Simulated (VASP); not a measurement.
# SmAu (Pm-3m) in VASP: further runs, part 2 of 2

VASP 6.6.1. Earlier steps stand in the parts before.

## (3) Relaxation of cell and atoms, LDA, collinear spin, ferromagnetic start

This run uses another cell than the first one, of 24.69 Å³/atom.

Input file INCAR:

```
PREC = Accurate
ENCUT = 600
EDIFF = 1E-7
ISMEAR = -1
SIGMA = 0.05
LREAL = False
LASPH = True
NELM = 150
ALGO = Normal
ISIF = 3
LWAVE = False
LCHARG = False
ISPIN = 2
MAGMOM = 5 0
LORBIT = 11
LMAXMIX = 6
GGA = CA
IBRION = 2
NSW = 100
EDIFFG = -0.005
```

Input file KPOINTS:

```
Automatic mesh
0
Gamma
  9 9 9
```

Input file POSCAR:

```
SmAu
1.0
    3.6686502012      0.0000000000      0.0000000000
    0.0000000000      3.6686502012      0.0000000000
    0.0000000000      0.0000000000      3.6686502012
Sm Au
1 1
Direct
    0.5000000000      0.5000000000      0.5000000000
    0.0000000000      0.0000000000      0.0000000000
```

Potentials or basis: VASP PAW PBE potentials, release 64 (Sm, Au).

Command:

```sh
> cat potpaw_PBE.64/Sm/POTCAR potpaw_PBE.64/Au/POTCAR > POTCAR
> mpirun -np 1 vasp_std > vasp.out
```

OUTCAR:

```text
PREC = Accurate
   ENCUT = 600
   EDIFF = 1E-7
   ISMEAR = -1
   LREAL = False
   LASPH = True
   NELM = 150
   ISIF = 3
   ISPIN = 2
   LORBIT = 11
   GGA = CA
   IBRION = 2
   NSW = 100
   EDIFFG = -0.005

 ion  position               nearest neighbor table
   1  0.500  0.500  0.500-   2 3.18   2 3.18   2 3.18   2 3.18   2 3.18   2 3.18   2 3.18   2 3.18

   2  0.000  0.000  0.000-   1 3.18   1 3.18   1 3.18   1 3.18   1 3.18   1 3.18   1 3.18   1 3.18

  LATTYP: Found a simple cubic cell.
 ALAT       =     3.6686502012

  Lattice vectors:

 A1 = (   3.6686502012,   0.0000000000,   0.0000000000)
 A2 = (   0.0000000000,   3.6686502012,   0.0000000000)
 A3 = (   0.0000000000,   0.0000000000,   3.6686502012)

Analysis of symmetry for initial positions (statically):
=====================================================================
 Subroutine PRICEL returns:
 Original cell was already a primitive cell.

 Routine SETGRP: Setting up the symmetry group for a
 simple cubic supercell.

 Subroutine GETGRP returns: Found 48 space group operations
 (whereof 48 operations were pure point group operations)
 out of a pool of 48 trial point group operations.

The static configuration has the point symmetry O_h .

Analysis of symmetry for dynamics (positions and initial velocities):
=====================================================================
 Subroutine PRICEL returns:
 Original cell was already a primitive cell.

 Routine SETGRP: Setting up the symmetry group for a
 simple cubic supercell.

 Subroutine GETGRP returns: Found 48 space group operations
 (whereof 48 operations were pure point group operations)
 out of a pool of 48 trial point group operations.

The dynamic configuration has the point symmetry O_h .

Analysis of structural, dynamic, and magnetic symmetry:
=====================================================================
[... 141 lines left out ...]
 conjugate gradient relaxation of ions
 spin polarized calculation
  energy-cutoff  :      600.00
  volume of cell :       49.38
 maximum number of plane-waves:      1667
 NGX is ok and might be reduce to    30
   NGX = 15   NGY = 15   NGZ = 15

--------------------------------------- Ionic step        1  -------------------------------------------

 number of electron      26.9999996 magnetization       5.9919888

 Free energy of the ion-electron system (eV)
  ---------------------------------------------------
  ext. energy  EPLUGINS =         0.00000000
  ---------------------------------------------------
  free energy    TOTEN  =       -15.51524975 eV

  energy without entropy =      -15.40706829  energy(sigma->0) =      -15.46115902

------------------------ aborting loop because EDIFF is reached ----------------------------------------

  FORCE on cell =-STRESS in cart. coord.  units (eV):
  Direction    XX          YY          ZZ          XY          YZ          ZX
  --------------------------------------------------------------------------------------
  -------------------------------------------------------------------------------------
  Total       -1.2030372     -1.2030372     -1.2030372      0.0000000      0.0000000     -0.0000000
  in kB      -39.0364866    -39.0364866    -39.0364866      0.0000000      0.0000000     -0.0000000
  external PRESSURE =     -39.0364866 kB  Pullay stress =       0.0000000 kB
[... 61 lines left out ...]
--------------------------------------- Ionic step        3  -------------------------------------------

 number of electron      27.0000007 magnetization      -5.9805533

 Free energy of the ion-electron system (eV)
  ---------------------------------------------------
  ext. energy  EPLUGINS =         0.00000000
  ---------------------------------------------------
  free energy    TOTEN  =       -15.55275727 eV

  energy without entropy =      -15.44999116  energy(sigma->0) =      -15.50137421

 E-fermi :   5.7929     XC(G=0): -11.5842

 val. band max:        5.7921814696   @ k =   0.4444   0.1111   0.0000
 cond. band min:       5.8183010837   @ k =   0.4444   0.4444   0.3333
 fundamental gap:      0.0261196141
 Fermi energy:         5.7929239593

 spin component 1

 k-point     1 :       0.0000    0.0000    0.0000
  band No.  band energies     occupation
      1     -31.5433      1.00000
      2     -11.6053      1.00000
      3     -11.6053      1.00000
      4     -11.6053      1.00000
      5      -1.1256      1.00000
      6       0.1987      1.00000
[... 541 lines left out ...]
     19       9.3933      0.00000
     20       9.6198      0.00000

 [... further k-points ...]

 spin component 2

 k-point     1 :       0.0000    0.0000    0.0000
  band No.  band energies     occupation
      1     -33.8811      1.00000
      2     -13.4023      1.00000
      3     -13.4023      1.00000
      4     -13.4023      1.00000
      5      -1.4453      1.00000
      6       0.0912      1.00000
[... 572 lines left out ...]
  FREE ENERGIE OF THE ION-ELECTRON SYSTEM (eV)
  ---------------------------------------------------
  free  energy   TOTEN  =       -15.5527572654 eV

  energy  without entropy=      -15.4499911558  energy(sigma->0) =      -15.50137421

 reached required accuracy - stopping structural energy minimisation

 total charge

# of ion       s       p       d       f       tot
--------------------------------------------------
    1        2.048   5.606   0.434   5.524  13.612
    2        0.795   0.284   8.654   0.000   9.733
--------------------------------------------------
tot          2.842   5.890   9.088   5.524  23.345

 magnetization (x)

# of ion       s       p       d       f       tot
--------------------------------------------------
    1        0.001   0.055  -0.093  -5.479  -5.516
    2        0.009  -0.050  -0.004   0.000  -0.045
--------------------------------------------------
tot          0.010   0.005  -0.098  -5.479  -5.562
```

OSZICAR:

```text
N       E                     dE             d eps       ncg     rms          rms(c)
DAV:   1     0.172465312353E+03    0.17247E+03   -0.11702E+04  3652   0.627E+03
DAV:   2     0.178195802267E+02   -0.15465E+03   -0.13805E+03  3640   0.431E+02
[... 68 lines left out ...]
DAV:  15    -0.155527704444E+02    0.65633E-06   -0.47723E-07  3852   0.964E-03    0.773E-01
DAV:  16    -0.155527660605E+02    0.43839E-05   -0.46449E-07  3268   0.198E-02    0.678E-01
DAV:  17    -0.155527561733E+02    0.98871E-05   -0.19393E-05  4648   0.115E-01    0.189E-01
DAV:  18    -0.155527567714E+02   -0.59809E-06   -0.66779E-06  4916   0.575E-02    0.265E-02
DAV:  19    -0.155527573105E+02   -0.53903E-06   -0.10195E-06  3884   0.215E-02    0.405E-02
DAV:  20    -0.155527572654E+02    0.45046E-07   -0.14722E-07  2620   0.817E-03
   3 F= -.15552757E+02 E0= -.15501374E+02  d E =-.375075E-01  mag=    -5.9806
```

Wall time 6.1 min (1 thread of Intel Xeon Platinum 8375C at 2.90GHz (Ice Lake), shared host); peak memory 0.24 GiB.

Results:

```yaml
Free_energy: -15.5528 eV
Relaxed_volume: 23.23 Å³/atom
Relaxed_cell: a = 3.595 Å, b = 3.595 Å, c = 3.595 Å, α = 90.00°, β = 90.00°, γ = 90.00°
Space_group_after_relaxing_to_0.1_Å: Pm-3m (No. 221)
Energy_gained_by_relaxing: 18.8 meV/atom
Ionic_steps: 3
Pressure_after_relaxing: 0.0 GPa
Net_moment: -5.98 μB per cell
Site_moments: Sm -5.52; Au -0.04 μB
Valence_electrons_inside_the_program's_atomic_spheres: Sm 13.61; Au 9.73
```

Step by step:
```tsv
step	energy change (eV)	largest force (eV/Å)	pressure (GPa)	volume (Å³)
1	0.0000	0.0000	-3.90	49.38
2	-0.0291	0.0000	2.13	45.20
3	-0.0375	0.0000	-0.01	46.47
```

Final structure:
```
CELL_PARAMETERS angstrom
3.59514 0.00000 0.00000
0.00000 3.59514 0.00000
0.00000 0.00000 3.59514
ATOMIC_POSITIONS crystal
Sm 0.50000 0.50000 0.50000
Au 0.00000 0.00000 0.00000
```

Levels at points of the mesh, in eV from the Fermi level:
Spin up:
| k point | band 8 | band 9 | band 10 | band 11 | band 12 | band 13 |
| --- | --- | --- | --- | --- | --- | --- |
| (0.00, 0.00, 0.00) | -4.43 | -4.43 | -4.43 | 1.81 | 1.81 | 3.22 |
Spin down:
```csv
k point,band 15,band 16,band 17,band 18,band 19,band 20
"(0.00, 0.00, 0.00)",-0.18,-0.18,-0.14,1.15,1.15,5.66
```

Caveat: the magnetic or orbital state may not be the lowest; the PAW data sets were made with another functional, which shifts forces and pressure a little; spin-orbit coupling is left out, which moves the levels of the heavy elements; semilocal functionals describe open f shells poorly, which spoils levels, moments and volumes. Zero-point motion and thermal expansion aren't in these numbers.

## (4) Single point, LDA, collinear spin, ferromagnetic start

Input file INCAR:

```
PREC = Accurate
ENCUT = 520
EDIFF = 1E-6
ISMEAR = -1
SIGMA = 0.05
LREAL = F
LASPH = T
NELM = 150
ALGO = Normal
ISIF = 2
LWAVE = F
LCHARG = T
ISPIN = 2
MAGMOM = 5 0
LORBIT = 11
LMAXMIX = 6
GGA = CA
LELF = T
LVHAR = T
NBANDS = 24
```

KPOINTS is that of step 3.

Input file POSCAR:

```
SmAu
1.0
    3.5935278692      0.0000000000      0.0000000000
    0.0000000000      3.5935278692      0.0000000000
    0.0000000000      0.0000000000      3.5935278692
Sm Au
1 1
Direct
    0.5000000000      0.5000000000      0.5000000000
    0.0000000000      0.0000000000      0.0000000000
```

Command:

```sh
> cat potpaw_PBE.64/Sm/POTCAR potpaw_PBE.64/Au/POTCAR > POTCAR
> mpirun -np 1 vasp_std > vasp.out
```

Run time: 82 s. Hardware: 1 thread of Intel Xeon Platinum 8375C at 2.90GHz (Ice Lake), shared host; peak memory 0.21 GiB.

The run converged. Its results:

* Free energy: -15.5519 eV
* Pressure: 0.1 GPa
* Net moment: 5.98 μB per cell
* Site moments: Sm +5.52; Au +0.04 μB
* Valence electrons inside the program's atomic spheres: Sm 13.61; Au 9.73

Levels at points of the mesh, in eV from the Fermi level:
Spin up:
```csv
k point,band 14,band 15,band 16,band 17,band 18,band 19,band 20,band 21
"(0.00, 0.00, 0.00)",-0.18,-0.18,-0.18,-0.14,1.15,1.15,5.66,5.66
```
Spin down:
```
           k point  band 8  band 9  band 10  band 11  band 12  band 13
(0.00, 0.00, 0.00)   -4.43   -4.43    -4.43     1.81     1.81     3.22
```

Caveat: the magnetic or orbital state may not be the lowest; the PAW data sets were made with another functional, which shifts forces and pressure a little; spin-orbit coupling is left out, which moves the levels of the heavy elements; semilocal functionals describe open f shells poorly, which spoils levels, moments and volumes.

## (5) Summary

| task | cell | cutoff (eV) | gap on the mesh (eV) | pressure (GPa) | moment (μB) |
| --- | --- | --- | --- | --- | --- |
| single point | a = 3.592 Å, 2 atoms | 520 | none | 0.2 | 5.98 |
| relaxation of cell and atoms | relaxed from a = 3.669 Å, 2 atoms | 600 | none | 0.0 | 5.98 |
| single point | a = 3.594 Å, 2 atoms | 520 | none | 0.1 | 5.98 |

Alike in all rows: level LDA; potentials or basis VASP PAW PBE potentials, release 64 (Sm, Au); spin collinear, ferromagnetic start; k mesh 9 × 9 × 9; smearing fermi-dirac 0.05 eV.

Caveats: the magnetic or orbital state may not be the lowest; the PAW data sets were made with another functional, which shifts forces and pressure a little; spin-orbit coupling is left out, which moves the levels of the heavy elements; semilocal functionals describe open f shells poorly, which spoils levels, moments and volumes.

Total energies depend on the potentials used, so only differences within one code and one set of settings carry meaning.

The gap in the log of VASP goes by the Fermi energy; the results here count the filled bands.